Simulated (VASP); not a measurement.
# BaZn (Pm-3m) in VASP: a series of runs, part 2 of 2

VASP 6.6.1. The steps go on from the part before.

**4. Relaxation of cell and atoms, PBEsol**

This run uses another cell than the first one, of 33.92 Å³/atom.

Input file INCAR:

```
SYSTEM = BaZn
  PREC = Accurate
  ENCUT = 600
  EDIFF = 1E-6
  ISMEAR = -1
  SIGMA = 0.1
  LREAL = .False.
  LASPH = .True.
  NELM = 100
  ALGO = Normal
  ISIF = 3
  LWAVE = .False.
  LCHARG = .False.
  GGA = PS
  IBRION = 2
  NSW = 100
  EDIFFG = -0.002
```

Input file KPOINTS:

```
Automatic mesh
0
Gamma
  12 12 12
  0 0 0
```

Input file POSCAR:

```
BaZn
1.0
    4.0785133400      0.0000000000      0.0000000000
    0.0000000000      4.0785133400      0.0000000000
    0.0000000000      0.0000000000      4.0785133400
Ba Zn
1 1
Direct
    0.0000000000      0.0000000000      0.0000000000
    0.5000000000      0.5000000000      0.5000000000
```

Potentials or basis: VASP PAW PBE potentials, release 64 (Ba_sv, Zn).

Launch:

```console
$ cat potpaw_PBE.64/Ba_sv/POTCAR potpaw_PBE.64/Zn/POTCAR > POTCAR
$ mpirun -np 1 vasp_std > vasp.out
```

OUTCAR:

```text
SYSTEM = BaZn
   PREC = Accurate
   ENCUT = 600
   EDIFF = 1E-6
   ISMEAR = -1
   LREAL = .False.
   LASPH = .True.
   NELM = 100
   ISIF = 3
   GGA = PS
   IBRION = 2
   NSW = 100
   EDIFFG = -0.002

 ion  position               nearest neighbor table
   1  0.000  0.000  0.000-   2 3.53   2 3.53   2 3.53   2 3.53   2 3.53   2 3.53   2 3.53   2 3.53

   2  0.500  0.500  0.500-   1 3.53   1 3.53   1 3.53   1 3.53   1 3.53   1 3.53   1 3.53   1 3.53

  LATTYP: Found a simple cubic cell.
 ALAT       =     4.0785133400

  Lattice vectors:

 A1 = (   4.0785133400,   0.0000000000,   0.0000000000)
 A2 = (   0.0000000000,   4.0785133400,   0.0000000000)
 A3 = (   0.0000000000,   0.0000000000,   4.0785133400)

Analysis of symmetry for initial positions (statically):
=====================================================================
 Subroutine PRICEL returns:
 Original cell was already a primitive cell.

 Routine SETGRP: Setting up the symmetry group for a
 simple cubic supercell.

 Subroutine GETGRP returns: Found 48 space group operations
 (whereof 48 operations were pure point group operations)
 out of a pool of 48 trial point group operations.

The static configuration has the point symmetry O_h .

Analysis of symmetry for dynamics (positions and initial velocities):
=====================================================================
 Subroutine PRICEL returns:
 Original cell was already a primitive cell.

[... 340 lines left out ...]
  ext. energy  EPLUGINS =         0.00000000
  ---------------------------------------------------
  free energy    TOTEN  =        -3.99268131 eV

  energy without entropy =       -3.94151931  energy(sigma->0) =       -3.96710031

 E-fermi :   2.2289     XC(G=0):  -9.2081

 val. band max:        2.2222899460   @ k =   0.2500   0.1667   0.0000
 cond. band min:       2.2606162060   @ k =   0.2500   0.0833   0.0833
 fundamental gap:      0.0383262599
 Fermi energy:         2.2289164570

 k-point     1 :       0.0000    0.0000    0.0000
  band No.  band energies     occupation
      1     -25.9462      2.00000
      2     -10.8786      2.00000
      3     -10.8786      2.00000
      4     -10.8786      2.00000
      5      -4.7953      2.00000
      6      -4.7953      2.00000
      7      -4.7190      2.00000
      8      -4.7190      2.00000
      9      -4.7190      2.00000
     10      -3.2114      2.00000
     11       2.7089      0.01633
     12       2.7089      0.01633
     13       6.2487      0.00000
     14       6.2487      0.00000
[... 401 lines left out ...]
      2     -11.4759      2.00000
      3     -11.3304      2.00000
      4     -10.7598      2.00000
      5      -4.7668      2.00000
      6      -4.7557      2.00000
      7      -4.7473      2.00000
      8      -4.7365      2.00000
      9      -4.6725      2.00000
     10      -1.4536      2.00000
     11       1.8403      1.95979
     12       3.1528      0.00019
     13       4.1201      0.00000
     14       4.9002      0.00000
     15       5.8700      0.00000

 [... further k-points ...]

------------------------ aborting loop because EDIFF is reached ----------------------------------------

  FORCE on cell =-STRESS in cart. coord.  units (eV):
  Direction    XX          YY          ZZ          XY          YZ          ZX
  --------------------------------------------------------------------------------------
  -------------------------------------------------------------------------------------
  Total        0.0006415      0.0006415      0.0006415      0.0000000      0.0000000      0.0000000
  in kB        0.0158996      0.0158996      0.0158996      0.0000000      0.0000000      0.0000000
  external PRESSURE =       0.0158996 kB  Pullay stress =       0.0000000 kB
[... 17 lines left out ...]
  FREE ENERGIE OF THE ION-ELECTRON SYSTEM (eV)
  ---------------------------------------------------
  free  energy   TOTEN  =        -3.9926813122 eV

  energy  without entropy=       -3.9415193143  energy(sigma->0) =       -3.96710031

 reached required accuracy - stopping structural energy minimisation
```

CONTCAR:

```text
BaZn
   1.00000000000000
     4.0133220358456576    0.0000000000000000    0.0000000000000000
     0.0000000000000000    4.0133220358456576    0.0000000000000000
     0.0000000000000000    0.0000000000000000    4.0133220358456576
  Ba              Zn
     1     1
Direct
     0.0000000000000000    0.0000000000000000    0.0000000000000000
     0.5000000000000000    0.5000000000000000    0.5000000000000000

  0.00000000E+00  0.00000000E+00  0.00000000E+00
  0.00000000E+00  0.00000000E+00  0.00000000E+00
```

Wall time 2.7 min (1 thread of Intel Xeon 6975P-C (Granite Rapids), shared host); peak memory 0.29 GiB.

What came out:

```
Free energy                           : -3.9927 eV
Relaxed volume                        : 32.32 Å³/atom
Relaxed cell                          : a = 4.013 Å, b = 4.013 Å, c = 4.013 Å, α = 90.00°, β = 90.00°, γ = 90.00°
Space group after relaxing (to 0.1 Å) : Pm-3m (No. 221)
Energy gained by relaxing             : 5.6 meV/atom
Ionic steps                           : 6
Pressure after relaxing               : 0.0 GPa
Band gap on the k mesh                : zero (bands 11 and 12 overlap by 2.21 eV)
```

The path:
```tsv
step	energy change (eV)	largest force (eV/Å)	pressure (GPa)	volume (Å³)
1	0.0000	0.0000	-1.07	67.84
2	-0.0101	0.0000	-0.37	65.64
3	-0.0113	0.0000	-0.01	64.69
4	-0.0113	0.0000	0.01	64.63
5	-0.0113	0.0000	-0.02	64.66
6	-0.0113	0.0000	0.00	64.64
```

Final structure:
```
CELL_PARAMETERS angstrom
4.01332 0.00000 0.00000
0.00000 4.01332 0.00000
0.00000 0.00000 4.01332
ATOMIC_POSITIONS crystal
Ba 0.00000 0.00000 0.00000
Zn 0.50000 0.50000 0.50000
```

Caveat: the PAW data sets were made with another functional, which shifts forces and pressure a little; spin-orbit coupling is left out, which moves the levels of the heavy elements.

**5. Summary**

| cell | gap on the mesh (eV) | pressure (GPa) |
| --- | --- | --- |
| relaxed to 10 GPa from a = 3.993 Å, 2 atoms | none | 10.0 |
| relaxed to 15 GPa from a = 3.993 Å, 2 atoms | none | 15.0 |
| relaxed from a = 4.079 Å, 2 atoms | none | 0.0 |

Alike in all rows: task relaxation of cell and atoms; level PBEsol; potentials or basis VASP PAW PBE potentials, release 64 (Ba_sv, Zn); no spin polarisation; k mesh 12 × 12 × 12; cutoff (eV) 600; smearing fermi-dirac 0.1 eV.

Caveats: the PAW data sets were made with another functional, which shifts forces and pressure a little; spin-orbit coupling is left out, which moves the levels of the heavy elements; the cell is relaxed towards a set pressure, so the run minimises the enthalpy, not the energy (at least some runs); the volume moved by over 15 % at a fixed basis, so the end points are rough (at least some runs).

Total energies depend on the potentials used, so only differences within one code and one set of settings carry meaning.

The gap in the log of VASP goes by the Fermi energy; the results here count the filled bands.